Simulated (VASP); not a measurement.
# BaCd2As2 under changes of volume

One of the cells (28.499 Å³/atom); the others are scaled copies at fixed shape and fractional positions:

```
CELL_PARAMETERS angstrom
4.59065 0.00000 0.00000
-2.29533 3.97562 0.00000
0.00000 0.00000 7.80766
ATOMIC_POSITIONS crystal
Ba 0.00000 0.00000 0.00000
Cd 0.33333 0.66667 0.62900
Cd 0.66667 0.33333 0.37100
As 0.33333 0.66667 0.26484
As 0.66667 0.33333 0.73516
```

The cell is a database's computed one.

| Item | Value |
| --- | --- |
| Program | VASP 6.6.1 |
| Functional | PBE |
| Potentials or basis | VASP PAW PBE potentials, release 64 (Ba_sv, Cd, As) |
| Cutoff | 520 eV |
| k mesh | 7 × 7 × 4 |
| Occupations | fermi-dirac, width 0.05 eV |
| Spin | no spin polarisation |

```csv
volume (Å³/atom),energy over the lowest point (meV/atom),pressure (GPa),largest force (eV/Å)
26.264,31.08,4.7,0.322
26.823,17.06,3.4,0.253
27.381,7.51,2.1,0.189
28.499,0.00,0.1,0.076
29.058,?,?,?
29.617,5.31,-1.5,0.019
```

Problem. What does the run at 29.058 Å³/atom give?

Solution. Energy over the lowest point 1.23 meV/atom; pressure -0.8 GPa; largest force 0.027 eV/Å.

Worked out: A Birch-Murnaghan fit of order 3 (a polynomial in V^(-2/3)) to the other rows has its minimum at 28.55 Å³/atom with B0 = V·E''(V) = 46 GPa and B' = 4.7 at fixed shape and positions, which overstates the stiffness. It gives 1.22 meV/atom at 29.058 Å³/atom, against the run's 1.23, and -dE/dV = -0.8 GPa, against -0.8.

Energies are extrapolated to zero smearing.

Timing: 4 timed runs behind this (PBE equation of state; inputs of 5 atoms) needed 73 to 77 s of wall time each, on one MPI rank of Intel Xeon Platinum 8488C (Sapphire Rapids). Launch command: `mpirun -np 1 vasp_std > vasp.out`. The hosts were shared, so the times are rough.
